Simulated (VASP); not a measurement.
# BaIrO3 (Pm-3m) in VASP: further runs

One crystal, BaIrO3, is run at these levels: PBEsol; tasks: single point.

Everything below comes from runs of VASP 6.6.1. Logs are shortened: lines on timing, memory, paths and dates and some standing lists are left out, and cuts for length are marked.

**1. The structure**

Symmetry: Pm-3m, No. 221, cubic system. The conventional cell has a = 4.001 Å, b = 4.001 Å, c = 4.001 Å, α = 90.00°, β = 90.00°, γ = 90.00°. Around Ba (site symmetry m-3m) lie 12 O at 2.83 Å. Around Ir (site symmetry m-3m) lie 6 O at 2.00 Å. Around O (site symmetry 4/mmm) lie 2 Ir at 2.00 Å.

Measurements of this composition are mostly on another form, of space group No. 12.

**2. Single point, PBEsol**

The input, INCAR:

```
SYSTEM = BaIrO3
PREC = Accurate
ENCUT = 520
EDIFF = 1E-6
ISMEAR = 0
SIGMA = 0.1
LREAL = .False.
LASPH = .True.
NELM = 100
ALGO = Normal
ISIF = 2
LWAVE = .False.
LCHARG = .False.
GGA = PS
NBANDS = 26
```

The input, KPOINTS:

```
Automatic mesh
0
Gamma
  10 10 10
  0 0 0
```

The input, POSCAR:

```
BaIrO3
1.0
    4.0012777179      0.0000000000      0.0000000000
    0.0000000000      4.0012777179      0.0000000000
    0.0000000000      0.0000000000      4.0012777179
Ba Ir O
1 1 3
Direct
    0.5000000000      0.5000000000      0.5000000000
    0.0000000000      0.0000000000      0.0000000000
    0.5000000000      0.0000000000      0.0000000000
    0.0000000000      0.5000000000      0.0000000000
    0.0000000000      0.0000000000      0.5000000000
```

Potentials or basis: VASP PAW PBE potentials, release 64 (Ba_sv, Ir, O).

On the command line:

```bash
$ cat potpaw_PBE.64/Ba_sv/POTCAR potpaw_PBE.64/Ir/POTCAR potpaw_PBE.64/O/POTCAR > POTCAR
$ mpirun -np 1 vasp_std > vasp.out
```

OUTCAR:

```text
SYSTEM = BaIrO3
   PREC = Accurate
   ENCUT = 520
   EDIFF = 1E-6
   ISMEAR = 0
   LREAL = .False.
   LASPH = .True.
   NELM = 100
   ISIF = 2
   GGA = PS

 ion  position               nearest neighbor table
   1  0.500  0.500  0.500-   3 2.83   4 2.83   5 2.83   3 2.83   4 2.83   3 2.83   5 2.83   3 2.83
                             4 2.83   5 2.83   4 2.83   5 2.83   2 3.47   2 3.47   2 3.47   2 3.47
   2  0.000  0.000  0.000-   3 2.00   4 2.00   5 2.00   5 2.00   4 2.00   3 2.00   1 3.47   1 3.47
                             1 3.47   1 3.47   1 3.47   1 3.47   1 3.47   1 3.47
   3  0.500  0.000  0.000-   2 2.00   2 2.00   1 2.83   1 2.83   1 2.83   1 2.83
   4  0.000  0.500  0.000-   2 2.00   2 2.00   1 2.83   1 2.83   1 2.83   1 2.83
   5  0.000  0.000  0.500-   2 2.00   2 2.00   1 2.83   1 2.83   1 2.83   1 2.83

  LATTYP: Found a simple cubic cell.
 ALAT       =     4.0012777179

  Lattice vectors:

 A1 = (   4.0012777179,   0.0000000000,   0.0000000000)
 A2 = (   0.0000000000,   4.0012777179,   0.0000000000)
 A3 = (   0.0000000000,   0.0000000000,   4.0012777179)

Analysis of symmetry for initial positions (statically):
=====================================================================
 Subroutine PRICEL returns:
 Original cell was already a primitive cell.

 Routine SETGRP: Setting up the symmetry group for a
 simple cubic supercell.

 Subroutine GETGRP returns: Found 48 space group operations
 (whereof 48 operations were pure point group operations)
 out of a pool of 48 trial point group operations.

The static configuration has the point symmetry O_h .

Analysis of symmetry for dynamics (positions and initial velocities):
=====================================================================
 Subroutine PRICEL returns:
 Original cell was already a primitive cell.

 Routine SETGRP: Setting up the symmetry group for a
 simple cubic supercell.

 Subroutine GETGRP returns: Found 48 space group operations
 (whereof 48 operations were pure point group operations)
 out of a pool of 48 trial point group operations.

The dynamic configuration has the point symmetry O_h .

 Subroutine INISYM returns: Found 48 space group operations
 (whereof 48 operations are pure point group operations),
 and found     1 'primitive' translations

----------------------------------------------------------------------------------------

                                     Primitive cell
[... 93 lines left out ...]
   LSORBIT =      F    spin-orbit coupling
   LASPH  =      T    aspherical Exc in radial PAW
   ENCUT  =  520.0 eV  38.22 Ry    6.18 a.u.   7.44  7.44  7.44*2*pi/ulx,y,z
   NELM   =    100;   NELMIN=  2; NELMDL= -5     # of ELM steps
   EDIFF  = 0.1E-05   stopping-criterion for ELM
   LREAL  =      F    real-space projection
   EDIFFG = 0.1E-04   stopping-criterion for IOM
   NSW    =      0    number of steps for IOM
   IBRION =     -1    ionic relax: 0-MD 1-quasi-New 2-CG
   NFREE  =      0    steps in history (QN), initial steepest desc. (CG)
   ISIF   =      2    stress and relaxation
   ISYM   =      2    0-nonsym 1-usesym 2-fastsym
   POTIM  = 0.5000    time-step for ionic-motion
   TEBEG  =    0.0;   TEEND  =   0.0 temperature during run
   PSTRESS=    0.0 pullay stress
   NELECT =      37.0000    total number of electrons
   NUPDOWN=      -1.0000    fix difference up-down
   EMIN   =  10.00;   EMAX   =-10.00  energy-range for DOS
   EFERMI =   0.00;   METHOD = LEGACY
   ISMEAR =     0;   SIGMA  =   0.10  broadening in eV -4-tet -1-fermi 0-gaus
   EFERMI_NEDOS =   21; number of points for ismear=-14 and -15
   IALGO  =     38    algorithm
   IMIX   =      4    mixing-type and parameters
     AMIX     =   0.40;   BMIX     =  1.00
     AMIX_MAG =   1.60;   BMIX_MAG =  1.00
  volume/ion in A,a.u.               =      12.81        86.46
  Fermi-wavevector in a.u.,A,eV,Ry     =   1.363358  2.576374 25.289777  1.858746
  Thomas-Fermi vector in A             =   2.489768
   LORBIT       =      0    0 simple, 1 ext, 2 COOP (PROOUT), +10 PAW based schemes
   GGA     = PS    functional components
   LHFCALC =     F    Hartree Fock is set to
   AEXX    =    0.0000 exact exchange contribution
   IVDW    =     0    specifies the selected vdW correction
   LEPSILON=     F    determine dielectric tensor
   LRPA    =     F    only Hartree local field effects (RPA)
 non-spin polarized calculation
 Gauss-broadening in eV      SIGMA  =   0.10
  energy-cutoff  :      520.00
  volume of cell :       64.06
 maximum number of plane-waves:      1751
 NGX is ok and might be reduce to    30
   NGX = 15   NGY = 15   NGZ = 15

 number of electron      36.9999982 magnetization

 Free energy of the ion-electron system (eV)
  ---------------------------------------------------
  ext. energy  EPLUGINS =         0.00000000
  ---------------------------------------------------
  free energy    TOTEN  =       -35.24483329 eV

  energy without entropy =      -35.22236375  energy(sigma->0) =      -35.23359852

 E-fermi :   5.3745     XC(G=0): -11.8530

 val. band max:        5.3595971207   @ k =   0.4000   0.1000   0.0000
 cond. band min:       5.3899200312   @ k =   0.5000   0.2000   0.2000
 fundamental gap:      0.0303229104
 Fermi energy:         5.3744664709

 k-point     1 :       0.0000    0.0000    0.0000
  band No.  band energies     occupation
      1     -21.0927      2.00000
      2     -14.0637      2.00000
      3     -13.3165      2.00000
      4     -13.3165      2.00000
      5      -6.2891      2.00000
      6      -6.2891      2.00000
[... 685 lines left out ...]
     25      12.2830      0.00000
     26      12.8069      0.00000

 [... further k-points ...]
[... 5 lines left out ...]
  --------------------------------------------------------------------------------------
  -------------------------------------------------------------------------------------
  Total        1.3304780      1.3304780      1.3304780      0.0000000     -0.0000000      0.0000000
  in kB       33.2753175     33.2753175     33.2753175      0.0000000     -0.0000000      0.0000000
  external PRESSURE =      33.2753175 kB  Pullay stress =       0.0000000 kB

 VOLUME and BASIS-vectors are now :
 -----------------------------------------------------------------------------
  energy-cutoff  :      520.00
  volume of cell :       64.06
      direct lattice vectors                 reciprocal lattice vectors
     4.001277718  0.000000000  0.000000000     0.249920168  0.000000000  0.000000000
     0.000000000  4.001277718  0.000000000     0.000000000  0.249920168  0.000000000
     0.000000000  0.000000000  4.001277718     0.000000000  0.000000000  0.249920168

 POSITION                                       TOTAL-FORCE (eV/Angst)
 -----------------------------------------------------------------------------------
      2.00064      2.00064      2.00064         0.000000      0.000000      0.000000
      0.00000      0.00000      0.00000         0.000000      0.000000      0.000000
      2.00064      0.00000      0.00000         0.000000      0.000000      0.000000
      0.00000      2.00064      0.00000         0.000000      0.000000      0.000000
      0.00000      0.00000      2.00064         0.000000      0.000000      0.000000
 -----------------------------------------------------------------------------------
    total drift:                                0.000000     -0.000000      0.000000

  FREE ENERGIE OF THE ION-ELECTRON SYSTEM (eV)
  ---------------------------------------------------
  free  energy   TOTEN  =       -35.2448332900 eV

  energy  without entropy=      -35.2223637473  energy(sigma->0) =      -35.23359852
```

OSZICAR:

```text
N       E                     dE             d eps       ncg     rms          rms(c)
DAV:   1     0.308010089753E+03    0.30801E+03   -0.18431E+04  2920   0.136E+03
DAV:   2    -0.163883494556E+02   -0.32440E+03   -0.30944E+03  3218   0.344E+02
DAV:   3    -0.413342809915E+02   -0.24946E+02   -0.24368E+02  3730   0.103E+02
DAV:   4    -0.422649454363E+02   -0.93066E+00   -0.92744E+00  4236   0.176E+01
DAV:   5    -0.422795353858E+02   -0.14590E-01   -0.14571E-01  3746   0.194E+00    0.363E+01
DAV:   6    -0.359022012974E+02    0.63773E+01   -0.30512E+01  4204   0.476E+01    0.202E+01
DAV:   7    -0.353683066538E+02    0.53389E+00   -0.39793E+00  4238   0.209E+01    0.115E+01
DAV:   8    -0.352674026681E+02    0.10090E+00   -0.54897E-01  4548   0.829E+00    0.241E+00
DAV:   9    -0.352506976530E+02    0.16705E-01   -0.31415E-02  3874   0.192E+00    0.928E-01
DAV:  10    -0.352449031031E+02    0.57945E-02   -0.15129E-02  4272   0.132E+00    0.135E-01
DAV:  11    -0.352448277139E+02    0.75389E-04   -0.13969E-03  3920   0.242E-01    0.794E-02
DAV:  12    -0.352448354962E+02   -0.77823E-05   -0.10672E-04  3404   0.699E-02    0.463E-02
DAV:  13    -0.352448341859E+02    0.13104E-05   -0.33199E-06  3774   0.177E-02    0.216E-02
DAV:  14    -0.352448332900E+02    0.89591E-06   -0.15895E-06  2468   0.161E-02
   1 F= -.35244833E+02 E0= -.35233599E+02  d E =-.224695E-01
```

stdout:

```text
POSCAR found type information on POSCAR BaIrO
 POSCAR found :  3 types and       5 ions
 scaLAPACK will be used
 -----------------------------------------------------------------------------
|                                                                             |
|                                                                             |
|     You enforced a specific xc type in the INCAR file but a different       |
|     I HOPE YOU KNOW WHAT YOU ARE DOING!                                     |
|                                                                             |
 -----------------------------------------------------------------------------

 LDA part: xc-table for (Slater+PW92), standard interpolation
 POSCAR, INCAR and KPOINTS ok, starting setup
 FFT: planning ... GRIDC
 FFT: planning ... GRID_SOFT
 FFT: planning ... GRID
 WAVECAR not read
 entering main loop
```

Run time: 2 min. Hardware: 1 thread of AMD EPYC 7R43 (Zen 3), shared host; peak memory 0.2 GiB.

What came out:

| Item | Value |
| --- | --- |
| Free energy | -35.2448 eV |
| Pressure | 3.3 GPa |
| Band gap on the k mesh | none (metal or under the smearing width) |

Levels at points of the mesh, in eV from the Fermi level:
```
           k point  band 17  band 18  band 19  band 20  band 21  band 22
(0.00, 0.00, 0.00)    -2.38    -2.38    -2.38    -0.43    -0.43     3.20
(0.50, 0.00, 0.00)    -3.08    -0.42    -0.09    -0.09     2.25     5.24
(0.50, 0.50, 0.00)    -0.19    -0.19     0.25     0.73     5.75     5.92
(0.50, 0.50, 0.50)     0.76     0.76     0.76     4.69     4.69     4.69
```

Caveat: the PAW data sets were made with another functional, which shifts forces and pressure a little; an odd number of electrons without spin polarisation forces a metal; a magnetic or distorted state may lie lower. Spin-orbit coupling is left out, which matters for the levels of Ba, Ir.

**3. Single point, PBEsol**

This run uses another cell than the first one, of 13.20 Å³/atom, 1.030 times its volume.

The input, INCAR:

```
SYSTEM = BaIrO3
  ALGO = Normal
  EDIFF = 1E-6
  ENCUT = 520
  GGA = PS
  ISIF = 2
  ISMEAR = 0
  LASPH = .TRUE.
  LCHARG = .FALSE.
  LREAL = .FALSE.
  LWAVE = .FALSE.
  NBANDS = 26
  NELM = 60
  PREC = Accurate
  SIGMA = 0.1
```

The input, KPOINTS:

```
k-points
0
G
  10 10 10
  0 0 0
```

Edit POSCAR of step 2 so:

```diff
@@ -2,5 +2,5 @@
 1.0
-    4.0012777179      0.0000000000      0.0000000000
-    0.0000000000      4.0012777179      0.0000000000
-    0.0000000000      0.0000000000      4.0012777179
+    4.0408969055      0.0000000000      0.0000000000
+    0.0000000000      4.0408969055      0.0000000000
+    0.0000000000      0.0000000000      4.0408969055
 Ba Ir O
```

Potentials or basis: VASP PAW PBE potentials, release 64 (Ba_sv, Ir, O).

On the command line:

```bash
$ cat potpaw_PBE.64/Ba_sv/POTCAR potpaw_PBE.64/Ir/POTCAR potpaw_PBE.64/O/POTCAR > POTCAR
$ mpirun -np 1 vasp_std > vasp.out
```

Run time: 1.9 min. Hardware: 1 thread of AMD EPYC 7R43 (Zen 3), shared host; peak memory 0.21 GiB.

It converged, with:

```
Free energy            : -35.2536 eV
Pressure               : -2.1 GPa
Band gap on the k mesh : none (metal or under the smearing width)
```

Levels at points of the mesh, in eV from the Fermi level:
```tsv
k point	band 17	band 18	band 19	band 20	band 21	band 22
(0.00, 0.00, 0.00)	-2.27	-2.27	-2.27	-0.48	-0.48	3.28
(0.50, 0.00, 0.00)	-2.93	-0.47	-0.07	-0.07	2.09	5.24
(0.50, 0.50, 0.00)	-0.17	-0.17	0.25	0.63	5.52	5.88
(0.50, 0.50, 0.50)	0.72	0.72	0.72	4.69	4.69	4.69
```

Caveat: the PAW data sets were made with another functional, which shifts forces and pressure a little; an odd number of electrons without spin polarisation forces a metal; a magnetic or distorted state may lie lower.

**4. Single point, PBEsol**

This run uses another cell than the first one, of 13.58 Å³/atom, 1.060 times its volume.

The input, INCAR:

```
  PREC = Accurate
  ENCUT = 520
  EDIFF = 1E-6
  ISMEAR = 0
  SIGMA = 0.1
  LREAL = False
  LASPH = True
  NELM = 80
  ALGO = Normal
  ISIF = 2
  LWAVE = False
  LCHARG = False
  GGA = PS
  NBANDS = 26
```

The input, KPOINTS:

```
Automatic mesh
0
Gamma
  10 10 10
```

Edit POSCAR of step 3 so:

```diff
@@ -2,5 +2,5 @@
 1.0
-    4.0408969055      0.0000000000      0.0000000000
-    0.0000000000      4.0408969055      0.0000000000
-    0.0000000000      0.0000000000      4.0408969055
+    4.0797540672      0.0000000000      0.0000000000
+    0.0000000000      4.0797540672      0.0000000000
+    0.0000000000      0.0000000000      4.0797540672
 Ba Ir O
```

On the command line:

```bash
$ cat potpaw_PBE.64/Ba_sv/POTCAR potpaw_PBE.64/Ir/POTCAR potpaw_PBE.64/O/POTCAR > POTCAR
$ mpirun -np 1 vasp_std > vasp.out
```

It took 2.4 min on 1 thread of AMD EPYC 7R43 (Zen 3), shared host; peak memory 0.19 GiB.

The run converged. Its results:

| Item | Value |
| --- | --- |
| Free energy | -35.2020 eV |
| Pressure | -6.8 GPa |
| Band gap on the k mesh | none (metal or under the smearing width) |

Levels at points of the mesh, in eV from the Fermi level:
```tsv
k point	band 15	band 16	band 17	band 18	band 19	band 20	band 21	band 22	band 23	band 24
(0.00, 0.00, 0.00)	-2.79	-2.79	-2.17	-2.17	-2.17	-0.53	-0.53	3.36	3.36	3.95
(0.50, 0.00, 0.00)	-2.96	-2.79	-2.79	-0.52	-0.06	-0.06	1.93	5.23	5.65	6.37
(0.50, 0.50, 0.00)	-2.69	-1.84	-0.16	-0.16	0.24	0.52	5.30	5.83	6.33	7.94
(0.50, 0.50, 0.50)	-1.76	-1.76	0.69	0.69	0.69	4.68	4.68	4.68	5.30	5.30
```

Caveat: the PAW data sets were made with another functional, which shifts forces and pressure a little; an odd number of electrons without spin polarisation forces a metal; a magnetic or distorted state may lie lower.

**5. Overview**

| cell | gap on the mesh (eV) | pressure (GPa) |
| --- | --- | --- |
| Pm-3m, 12.81 Å³/atom | none | 3.3 |
| Pm-3m, 13.2 Å³/atom | none | -2.1 |
| Pm-3m, 13.58 Å³/atom | none | -6.8 |

Alike in all rows: task single point; level PBEsol; potentials or basis VASP PAW PBE potentials, release 64 (Ba_sv, Ir, O); no spin polarisation; k mesh 10 × 10 × 10; cutoff (eV) 520; smearing gaussian 0.1 eV.

Every run on the cell as given and a fine mesh finds a metal.

Caveats: the PAW data sets were made with another functional, which shifts forces and pressure a little; an odd number of electrons without spin polarisation forces a metal; a magnetic or distorted state may lie lower.

Absolute energies hang on the potentials; compare differences alone.
